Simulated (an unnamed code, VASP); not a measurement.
# WSe2: VASP beside the unnamed code

Wanted: the spread between two codes on one cell, functional and k mesh. Of the first pair: The structure shown is the start of the unnamed-code relaxation below; VASP solves that cell, so the two are compared at the walk's first step.

Main program and level: unnamed code; plane waves, with VASP 6.6.1 beside it; PBE.

## Step 1: Set-up

Symmetry: P6_3/mmc, No. 194, hexagonal system. Conventional cell: a = 3.304 Å, b = 3.304 Å, c = 15.164 Å, α = 90.00°, β = 90.00°, γ = 120.00°. W has 6 Se at 2.54 Å nearest. Se has 3 W at 2.54 Å nearest. Farther neighbours and most contacts between anions are not listed.

## Step 2: unnamed code: relaxation, PBE

The unnamed code runs on its PAW soft_1 files.

The two programs are compared at the cell with which this relaxation starts, whose forces are those of its first step.

Contents of input.yaml:

```yaml
crystal:
  lattice:
    - [3.3040040556, 0.0, 0.0]
    - [-1.6520020278, 2.8613514463, 0.0]
    - [0.0, 0.0, 15.1644741956]
  atoms:
    - { symbol: W, position: [0.3333333333, 0.6666666667, 0.25] }
    - { symbol: W, position: [0.6666666667, 0.3333333333, 0.75] }
    - { symbol: Se, position: [0.3333333333, 0.6666666667, 0.6398877314] }
    - { symbol: Se, position: [0.6666666667, 0.3333333333, 0.1398877314] }
    - { symbol: Se, position: [0.3333333333, 0.6666666667, 0.8601122686] }
    - { symbol: Se, position: [0.6666666667, 0.3333333333, 0.3601122686] }
kpoints:
  mp_grid: { grid: [9, 9, 2] }
hamiltonian:
  xc: pbe
  pseudopotentials: { kind: paw, paw: { folder: soft_1 } }
scf:
  occupations: { method: fixed }
output:
  forces: true
  stress: true
  eigenvalues: true
relax:
  adjacent_minimum: "off"
  f_tol: 0.001
  max_steps: 60
  cell: { stress_tol: 0.01, fix: [volume] }
```

Started as:

```console
> dft run input.yaml --threads 4 --pin off --max-ram 15360MiB --backend cpu --events-out ev --progress --plain --runs-dir out
```

Numbers of over 12 decimals in the logs are rounded to 6 here.

Log:

```text
Engine: dft, x86_64-unknown-linux-gnu
Pseudopotentials: kind: paw
Pseudopotential: W, paw, valence charge 14, recommended cutoff 420 eV (normal), soft_1/W.paw
Pseudopotential: Se, paw, valence charge 16, recommended cutoff 420 eV (normal), soft_1/Se.paw
Functional definition: PBE
  parameter kappa = 0.804
  parameter beta = 0.066725
  exchange = pbe_x(kappa = kappa, mu = beta*pi^2/3)
  correlation = pbe_c(beta = beta)
Crystal: 6 atoms, lattice volume = 143.364 Å³
Basis set: ecut = 420 eV, 2859 PW (Γ), exchange–correlation on 48×48×216 points (8 copies of the dense FFT grid, shifted against one another)
Bands: 56, of which v1, the nominal top of the filled ones, is band 46 counted from 1 (45 counted from 0)
Symmetry: 24 space group operations
Space group: P63/mmc (ITA 194), of the structure as read, at distance tolerance 5.2e-5 Å
k-points: 24 of 162
Non-local potential: W, projectors of the file, l = 0: 3, l = 1: 2, l = 2: 2, l = 3: 1
Non-local potential: Se, projectors of the file, l = 0: 2, l = 1: 2, l = 2: 3, l = 3: 1
PAW form: soft (Blöchl's): semilocal exchange-correlation on the pseudo side does not see the compensation charge
PAW one-centre angular grid: W, 590 points (default); XC on 64 Gauss nodes
PAW one-centre angular grid: Se, 590 points (default); XC on 64 Gauss nodes
Initial density: superposition of atomic densities (chi_scale 0.1, normalization cell, long waves kept (reshape's long-wave potential 0.07 eV rms))
Initial wavefunctions: pseudopotential atomic-orbital guess
Functional: x = pbe(κ = 0.804, μ = 0.219515), c = pbe(β = 0.066725)
SCF iter   1: F=—  HF=-42652.573935 eV  |F-HF|=—  |Δ(HF+E_count)|=         —  Δρ=3.29e-2  dr2=5.46e0  ethr=3.10e-3  ⟨swp⟩=5.0  Hψ=4200  notcnv=0  defer=155
preconditioner: auto → Resta (q_TF=auto, 2.534 Å⁻¹)  ε∞=5.4  [insulator: Δε(μ)=1.223 eV  Ē_g=8.899 eV  n_scr=54 (ndim 8)  ℏωp=18.6 eV  f_vac=0.186  ε∞_Penn≈5.4]
SCF iter   2: F=—  HF=-42651.780698 eV  |F-HF|=—  |Δ(HF+E_count)|=   7.93e-1  Δρ=2.10e-2  dr2=8.27e-1  ethr=3.10e-3  ⟨swp⟩=2.0  Hψ=1833  notcnv=0  defer=101
SCF iter   3: F=—  HF=-42651.600271 eV  |F-HF|=—  |Δ(HF+E_count)|=   1.80e-1  Δρ=8.40e-3  dr2=2.95e-1  ethr=8.99e-4  ⟨swp⟩=2.2  Hψ=1695  notcnv=0  defer=176
SCF iter   4: F=—  HF=-42651.548225 eV  |F-HF|=—  |Δ(HF+E_count)|=   5.20e-2  Δρ=2.23e-3  dr2=1.30e-2  ethr=3.21e-4  ⟨swp⟩=2.0  Hψ=1673  notcnv=0  defer=175
SCF iter   5: F=—  HF=-42651.549853 eV  |F-HF|=—  |Δ(HF+E_count)|=   1.63e-3  Δρ=9.41e-4  dr2=3.07e-3  ethr=1.41e-5  ⟨swp⟩=2.4  Hψ=2601  notcnv=0  defer=188
SCF iter   6: F=—  HF=-42651.551046 eV  |F-HF|=—  |Δ(HF+E_count)|=   1.19e-3  Δρ=4.39e-4  dr2=4.35e-4  ethr=3.33e-6  ⟨swp⟩=2.0  Hψ=2364  notcnv=0  defer=190
SCF iter   7: F=—  HF=-42651.551695 eV  |F-HF|=—  |Δ(HF+E_count)|=   6.50e-4  Δρ=1.16e-4  dr2=2.33e-5  ethr=4.73e-7  ⟨swp⟩=2.2  Hψ=1745  notcnv=0  defer=161
[...]
basis re-selected at this cell: Δ(F+E_penalty+E_count) = +4.923e-6 eV, ΔP = -0.001 GPa vs the last step (what re-selecting the basis moved, of the pressure what is left beyond the Pulay correction that the steps carried, after the strain that the cell walked since its last selection, with what the two solves' SCF thresholds leave and, on support functions, any second-order correction that the steps lacked; it is no m [...]
SCF converged after 9 iterations
Free energy (F): -42651.563264 eV
Harris-Foulkes:  -42651.563264 eV  (|F-HF|=0.00e0)
Internal energy: -42651.563264 eV  (E = F + TS)
E sigma→0 (E₀):  -42651.563264 eV
Fermi energy:    9.662859 eV
--- Per-component energies (eV) ---
  E_band       = -1957.996841
  E_kinetic    = 1285.730107
  E_local      = -15589.899778  (includes V_loc(G=0)·N_el)
  E_nonlocal   = -1467.449179
  E_hartree    = 7856.953729
  E_xc         = -875.980148
  E_vxc        = -824.613024  (∫ρ·V_xc dr)
  E_paw        = -25675.117247  (= ΣΔE_a)
  E_vpaw       = -1075.671131  (= ΣTr[D̂ρ^β])
  E_aug_tail   = -0.001185  (compensation charges beyond the density's cutoff)
  E_ewald      = -8185.799563
  E_smearing   = -0.000000  (= −TS)
  E_closure    = 0.000000  (closes the sum)
  Σ components = -42651.563264   (vs F -42651.563264, Δ=0.00e0)
--- Forces (eV/Å), atoms counted from 1 ---
  atom   1  W      0.00000000    -0.00000000    -0.00000000
  atom   2  W      0.00000000     0.00000000     0.00000000
  atom   3  Se    -0.00000000    -0.00000000    -0.00001351
  atom   4  Se     0.00000000     0.00000000    -0.00001351
  atom   5  Se     0.00000000    -0.00000000     0.00001351
  atom   6  Se     0.00000000     0.00000000     0.00001351
  max |Σ_I F_I| component: 2.37e-17 eV/Å
--- Stress (GPa, compression-positive) ---
        0.035475      -0.000000      -0.000000
        0.000000       0.035475      -0.000000
       -0.000000      -0.000000       0.033082
  P = ⅓ Tr σ = 0.0347 GPa (0.347 kbar)
--- Band table (eV; the first three rows and the last of 24) ---
  k-point 0: bands = [... 42 lower, 8.4067, 8.4067, 9.0805, 9.5812, 12.5307, 12.5307, 12.5373, 12.5373, ... 6 higher]
  k-point 1: bands = [... 42 lower, 8.4041, 8.4041, 9.3947, 9.3947, 12.5336, 12.5336, 12.5336, 12.5336, ... 6 higher]
  k-point 2: bands = [... 42 lower, 8.3362, 8.6067, 9.0693, 9.4293, 11.9510, 12.1691, 12.2386, 12.2649, ... 6 higher]
  k-point 23: bands = [... 42 lower, 7.2996, 7.2996, 9.6362, 9.6362, 11.1886, 11.1886, 12.4484, 12.4484, ... 6 higher]
--- Relaxed structure (5 steps of the walk, 5 accepted, 1 SCFs on fresh bases) ---
  F+E_penalty+E_count = -42651.56326428 eV   max|allowed force component| = 1.351e-5 eV/Å   (the final SCF, on the basis selected at the relaxed cell)
  cell:  # Å, volume = 143.3637 Å³
    - [3.320308, 0, 3.0021326194330806e-19]
    - [-1.660154, 2.875471, -1.5010663097165564e-19]
    - [1.3778966936329438e-18, 0, 15.015909]
  atoms:
    - { symbol: W, position: [0.333333, 0.666667, 0.25] }
    - { symbol: W, position: [0.666667, 0.333333, 0.75] }
    - { symbol: Se, position: [0.333333, 0.666667, 0.638232] }
    - { symbol: Se, position: [0.666667, 0.333333, 0.138232] }
    - { symbol: Se, position: [0.333333, 0.666667, 0.861768] }
    - { symbol: Se, position: [0.666667, 0.333333, 0.361768] }
```

Wall time 9.7 s (4 threads of Intel Xeon 6975P-C (Granite Rapids), shared host); peak memory 0.65 GiB.

## Step 3: VASP: single point, PBE, start cell, pair 1

The same cell, functional and mesh now go to VASP, with its own data sets.

Lines of VASP's logs that name or quote its potential files are left out.

Contents of INCAR:

```
SYSTEM = WSe2
PREC = Accurate
ENCUT = 520
EDIFF = 1E-06
NELM = 120
ISMEAR = 0
SIGMA = 0.01
LREAL = .FALSE.
ALGO = Normal
GGA = PE
NBANDS = 24
LASPH = .TRUE.
LORBIT = 11
LWAVE = .FALSE.
LCHARG = .FALSE.
ISIF = 2
GGA_COMPAT = .FALSE.
EFERMI = MIDGAP
KPAR = 2
```

Contents of POSCAR:

```
WSe2
1.0
    3.3040040000      0.0000000000      0.0000000000
   -1.6520020000      2.8613510000      0.0000000000
    0.0000000000      0.0000000000     15.1644740000
W Se
2 4
Direct
    0.3333335081      0.6666668415      0.2500000000
    0.6666668415      0.3333335081      0.7500000000
    0.3333335081      0.6666668415      0.6398877403
    0.6666668415      0.3333335081      0.1398877403
    0.3333335081      0.6666668415      0.8601122597
    0.6666668415      0.3333335081      0.3601122597
```

Contents of KPOINTS:

```
Automatic mesh
0
Gamma
9 9 2
0 0 0
```

Potentials, in the order of the species: W and Se (PBE family, release 64).

Started as:

```console
> mpirun -np 2 vasp_std
```

Log:

```text
[banner, memory and clock lines left out]
running    2 mpi-ranks, on    1 nodes
 distrk:  each k-point on    1 cores,    2 groups
 distr:  one band on    1 cores,    1 groups

 POSCAR found type information on POSCAR W Se
 POSCAR found :  2 types and       6 ions
 LDA part: xc-table for (Slater+PW92), standard interpolation
 POSCAR, INCAR and KPOINTS ok, starting setup
 FFT: planning ... GRIDC
 FFT: planning ... GRID_SOFT
 FFT: planning ... GRID
 WAVECAR not read
 entering main loop
       N       E                     dE             d eps       ncg     rms          rms(c)
DAV:   1     0.198462724268E+03    0.19846E+03   -0.15321E+04  1152   0.129E+03
DAV:   2    -0.287215700846E+02   -0.22718E+03   -0.21915E+03  1584   0.258E+02
DAV:   3    -0.450916845383E+02   -0.16370E+02   -0.16245E+02  1528   0.704E+01
DAV:   4    -0.454338184697E+02   -0.34213E+00   -0.34106E+00  1520   0.107E+01
DAV:   5    -0.454416506530E+02   -0.78322E-02   -0.78269E-02  1608   0.142E+00    0.308E+01
DAV:   6    -0.438068259336E+02    0.16348E+01   -0.85149E+00  1688   0.138E+01    0.119E+01
DAV:   7    -0.435268892771E+02    0.27994E+00   -0.40342E+00  1584   0.101E+01    0.775E+00
DAV:   8    -0.433539153711E+02    0.17297E+00   -0.56123E-01  1608   0.449E+00    0.584E-01
DAV:   9    -0.433535461374E+02    0.36923E-03   -0.50879E-02  1576   0.119E+00    0.389E-01
DAV:  10    -0.433535588372E+02   -0.12700E-04   -0.61706E-03  1504   0.427E-01    0.213E-01
DAV:  11    -0.433538646755E+02   -0.30584E-03   -0.65267E-04  1488   0.146E-01    0.133E-01
DAV:  12    -0.433540167439E+02   -0.15207E-03   -0.31718E-04  1344   0.974E-02    0.253E-02
DAV:  13    -0.433540374469E+02   -0.20703E-04   -0.53155E-05  1680   0.384E-02    0.700E-03
DAV:  14    -0.433540395581E+02   -0.21112E-05   -0.65201E-06  1416   0.145E-02    0.627E-03
DAV:  15    -0.433540397029E+02   -0.14476E-06   -0.60579E-07   936   0.504E-03
   1 F= -.43354040E+02 E0= -.43354040E+02  d E =0.000000E+00
```

From OUTCAR (step 3):

```text
ion  position               nearest neighbor table
   1  0.333  0.667  0.250-   4 2.54   6 2.54   4 2.54   6 2.54   4 2.54   6 2.54
   2  0.667  0.333  0.750-   3 2.54   5 2.54   3 2.54   5 2.54   3 2.54   5 2.54
   3  0.333  0.667  0.640-   2 2.54   2 2.54   2 2.54
   4  0.667  0.333  0.140-   1 2.54   1 2.54   1 2.54
   5  0.333  0.667  0.860-   2 2.54   2 2.54   2 2.54
   6  0.667  0.333  0.360-   1 2.54   1 2.54   1 2.54

  LATTYP: Found a hexagonal cell.
 ALAT       =     3.3040040000
 C/A-ratio  =     4.5897262836

 Subroutine GETGRP returns: Found 24 space group operations
 (whereof 12 operations were pure point group operations)

The static configuration has the point symmetry D_3d.
 The point group associated with its full space group is D_6h.

 Found     24 irreducible k-points:

   k-points           NKPTS =     24   k-points in BZ     NKDIM =     24   number of bands    NBANDS=     24

   dimension x,y,z NGX =    28 NGY =   28 NGZ =  120
   dimension x,y,z NGXF=    56 NGYF=   56 NGZF=  240

   ENCUT  =  520.0 eV  38.22 Ry    6.18 a.u.   6.14  6.14 28.20*2*pi/ulx,y,z

   NELECT =      36.0000    total number of electrons

 k-points in reciprocal lattice and weights: Automatic mesh
   0.00000000  0.00000000  0.00000000       0.006
   0.11111111  0.00000000  0.00000000       0.037
   0.22222222  0.00000000  0.00000000       0.037
   0.33333333  0.00000000  0.00000000       0.037
   0.44444444  0.00000000  0.00000000       0.037
   0.11111111  0.11111111  0.00000000       0.037
   0.22222222  0.11111111  0.00000000       0.074
   0.33333333  0.11111111  0.00000000       0.074
   0.44444444  0.11111111  0.00000000       0.037
[...]
0.33333333  0.22222222  0.50000000       0.074
   0.33333333  0.33333333  0.50000000       0.012

 average (electrostatic) potential at core
       1 -42.2837       2 -42.2837       3 -54.7783       4 -54.7783       5 -54.7783
       6 -54.7783

 E-fermi :   4.2579

 k-point     1 :       0.0000    0.0000    0.0000
  band No.  band energies     occupation
    ...
     14       2.2236      2.00000
     15       2.2277      2.00000
     16       2.2277      2.00000
     17       2.9026      2.00000
     18       3.3793      2.00000
     19       6.4241      0.00000
     20       6.4244      0.00000
     21       6.4295      0.00000
     22       6.4298      0.00000
     23       6.5982      0.00000
    ...

 k-point     2 :       0.1111    0.0000    0.0000
  band No.  band energies     occupation
    ...
     14       1.9331      2.00000
     15       2.1751      2.00000
     16       2.4337      2.00000
     17       2.8897      2.00000
     18       3.2352      2.00000
     19       5.8377      0.00000
     20       6.0479      0.00000
     21       6.1173      0.00000
     22       6.1397      0.00000
     23       6.3655      0.00000
    ...

 k-point     3 :       0.2222    0.0000    0.0000
  band No.  band energies     occupation
    ...
     14       1.7264      2.00000
     15       1.7934      2.00000
     16       2.1098      2.00000
     17       2.6200      2.00000
     18       2.7124      2.00000
     19       5.2072      0.00000
     20       5.6982      0.00000
     21       5.9412      0.00000
     22       5.9720      0.00000
     23       5.9832      0.00000
    ...

  Total        1.1662611      1.1662608      1.3915741      0.0000000      0.0000000      0.0000000
  in kB       13.0336879     13.0336842     15.5516999      0.0000000      0.0000000      0.0000000
  external PRESSURE =      13.8730240 kB  Pullay stress =       0.0000000 kB

  energy-cutoff  :      520.00
  volume of cell :      143.36
      direct lattice vectors                 reciprocal lattice vectors
     3.304004000  0.000000000  0.000000000     0.302663072  0.174742630  0.000000000
    -1.652002000  2.861351000  0.000000000     0.000000000  0.349485261  0.000000000
     0.000000000  0.000000000 15.164474000     0.000000000  0.000000000  0.065943599

 POSITION                                       TOTAL-FORCE (eV/Angst)
 -----------------------------------------------------------------------------------
      0.00000      1.90757      3.79112         0.000000     -0.000000     -0.000000
      1.65200      0.95378     11.37336         0.000000      0.000000     -0.000000
      0.00000      1.90757      9.70356        -0.000000     -0.000000     -0.208135
      1.65200      0.95378      2.12132        -0.000000      0.000000     -0.208135
      0.00000      1.90757     13.04315         0.000000     -0.000000      0.208135
      1.65200      0.95378      5.46091        -0.000000      0.000000      0.208135
 -----------------------------------------------------------------------------------
    total drift:                               -0.000214     -0.000371     -0.000000

  FREE ENERGIE OF THE ION-ELECTRON SYSTEM (eV)
  ---------------------------------------------------
  free  energy   TOTEN  =       -43.3540397029 eV

  energy  without entropy=      -43.3540397029  energy(sigma->0) =      -43.35403970

 total charge
# of ion       s       p       d       tot
------------------------------------------
    1        0.536   0.618   4.173   5.327
    2        0.536   0.618   4.173   5.327
    3        1.474   2.352   0.068   3.893
    4        1.474   2.352   0.068   3.893
    5        1.474   2.352   0.068   3.893
    6        1.474   2.352   0.068   3.893
--------------------------------------------------
tot          6.970  10.642   8.617  26.228

[... 3 further parts left out ...]
```

This run has no spin polarisation, so a moment on W, if there is one, isn't seen. The data set W keeps the semicore shell frozen, which is cheaper and a little less accurate.

## Step 4: Differences

Known differences besides the potentials themselves: fixed occupations in the unnamed code, narrow Gaussian smearing in VASP; the data sets hold 92 valence electrons in the unnamed code (on its PAW soft_1 files) and 36 in VASP; the cutoff is 420 eV in the unnamed code and 520 eV in VASP. Total energies have different zeros and are not compared.

Forces (eV/Å; atoms numbered as in POSCAR):

```
atom       unnamed x, y, z          VASP x, y, z
  W1   0.000, 0.000, 0.000   0.000, 0.000, 0.000
  W2   0.000, 0.000, 0.000   0.000, 0.000, 0.000
 Se3  0.000, 0.000, -0.252  0.000, 0.000, -0.208
 Se4  0.000, 0.000, -0.252  0.000, 0.000, -0.208
 Se5   0.000, 0.000, 0.252   0.000, 0.000, 0.208
 Se6   0.000, 0.000, 0.252   0.000, 0.000, 0.208
```

The forces differ by 21 meV/Å r.m.s., which is 21.3 % of the r.m.s. force of 0.098 eV/Å (both taken over all components).

## Step 5: Other set-ups

Further runs change the set-up of one program: the unnamed code's method, potentials or start, or VASP's data sets, cutoff or form of LDA. The table gives that difference for each run.

```
                                                          run  r.m.s. force difference (meV/Å)
                                                     as above                               21
VASP with the data sets W and Se_sv_GW and a cutoff of 620 eV                               35
```

## Step 6: unnamed code: relaxation, PBE

This run makes the geometry at which the two programs are then compared.

The structure compared here is the end of the unnamed-code relaxation.

This is the run of step 2 again, met here at its other cell.

## Step 7: VASP: single point, PBE, cell relaxed in part, pair 2

The same cell, functional and mesh now go to VASP, with its own data sets.

Edit INCAR of step 3 so:

```diff
@@ -2,3 +2,3 @@
 PREC = Accurate
-ENCUT = 520
+ENCUT = 600
 EDIFF = 1E-06
```

Contents of POSCAR:

```
WSe2
1.0
    3.3203084716      0.0000000000      0.0000000000
   -1.6601542358      2.8754714848      0.0000000000
    0.0000000000      0.0000000000     15.0159091807
W Se
2 4
Direct
    0.3333333334      0.6666666668      0.2500000000
    0.6666666668      0.3333333334      0.7500000000
    0.3333333334      0.6666666668      0.6382318943
    0.6666666668      0.3333333334      0.1382318943
    0.3333333334      0.6666666668      0.8617681057
    0.6666666668      0.3333333334      0.3617681057
```

KPOINTS is that of step 3.

Started as:

```console
> mpirun -np 2 vasp_std
```

Log:

```text
[... set-up lines as in an earlier step ...]
 entering main loop
       N       E                     dE             d eps       ncg     rms          rms(c)
DAV:   1     0.215231036812E+03    0.21523E+03   -0.16520E+04  1152   0.144E+03
DAV:   2    -0.261817495740E+02   -0.24141E+03   -0.23222E+03  1560   0.275E+02
DAV:   3    -0.450829162631E+02   -0.18901E+02   -0.18740E+02  1552   0.753E+01
DAV:   4    -0.455034120431E+02   -0.42050E+00   -0.41945E+00  1632   0.121E+01
[...]
DAV:  13    -0.433624909049E+02   -0.20640E-04   -0.50445E-05  1560   0.384E-02    0.681E-03
DAV:  14    -0.433624929374E+02   -0.20325E-05   -0.61958E-06  1464   0.140E-02    0.575E-03
DAV:  15    -0.433624931319E+02   -0.19450E-06   -0.57341E-07   968   0.494E-03
   1 F= -.43362493E+02 E0= -.43362493E+02  d E =0.000000E+00
```

OUTCAR, selected parts (step 7):

```text
  Total       -0.3021696     -0.3021696     -0.3018096      0.0000000      0.0000000      0.0000000
  in kB       -3.3769307     -3.3769307     -3.3729079      0.0000000      0.0000000      0.0000000
  external PRESSURE =      -3.3755898 kB  Pullay stress =       0.0000000 kB

 POSITION                                       TOTAL-FORCE (eV/Angst)
 -----------------------------------------------------------------------------------
      0.00000      1.91698      3.75398         0.000000      0.000000     -0.000000
      1.66015      0.95849     11.26193         0.000000     -0.000000     -0.000000
      0.00000      1.91698      9.58363         0.000000     -0.000000      0.049007
      1.66015      0.95849      2.07568        -0.000000      0.000000      0.049007
      0.00000      1.91698     12.94023         0.000000     -0.000000     -0.049007
      1.66015      0.95849      5.43228        -0.000000      0.000000     -0.049007
 -----------------------------------------------------------------------------------
    total drift:                               -0.000000     -0.000000      0.000000

  FREE ENERGIE OF THE ION-ELECTRON SYSTEM (eV)
  ---------------------------------------------------
  free  energy   TOTEN  =       -43.3624931319 eV

  energy  without entropy=      -43.3624931319  energy(sigma->0) =      -43.36249313

[... 1 part as in an earlier step ...]

[... 2 further parts left out ...]
[key lines of the parts left out:]
E-fermi :   4.2495
```

The run ends at a pressure of -0.34 GPa, with forces up to 0.049 eV/Å.

(Part 1 of 2 ends here.)

[Lines on the potential files, build, host, timing and source positions are cut from VASP's logs without a mark.]

[Logs are printed without paths, hosts, clocks, repeated set-up lines and the standing remarks that a program may print on its own settings, such as how far it seeks lower states.]

[Hosts, paths, dates, database ids (printed as entryN), source tags and the programs' standing remarks are cut or masked in the printed files.]

[VASP runs that did not converge can be left out without a line of their own.]
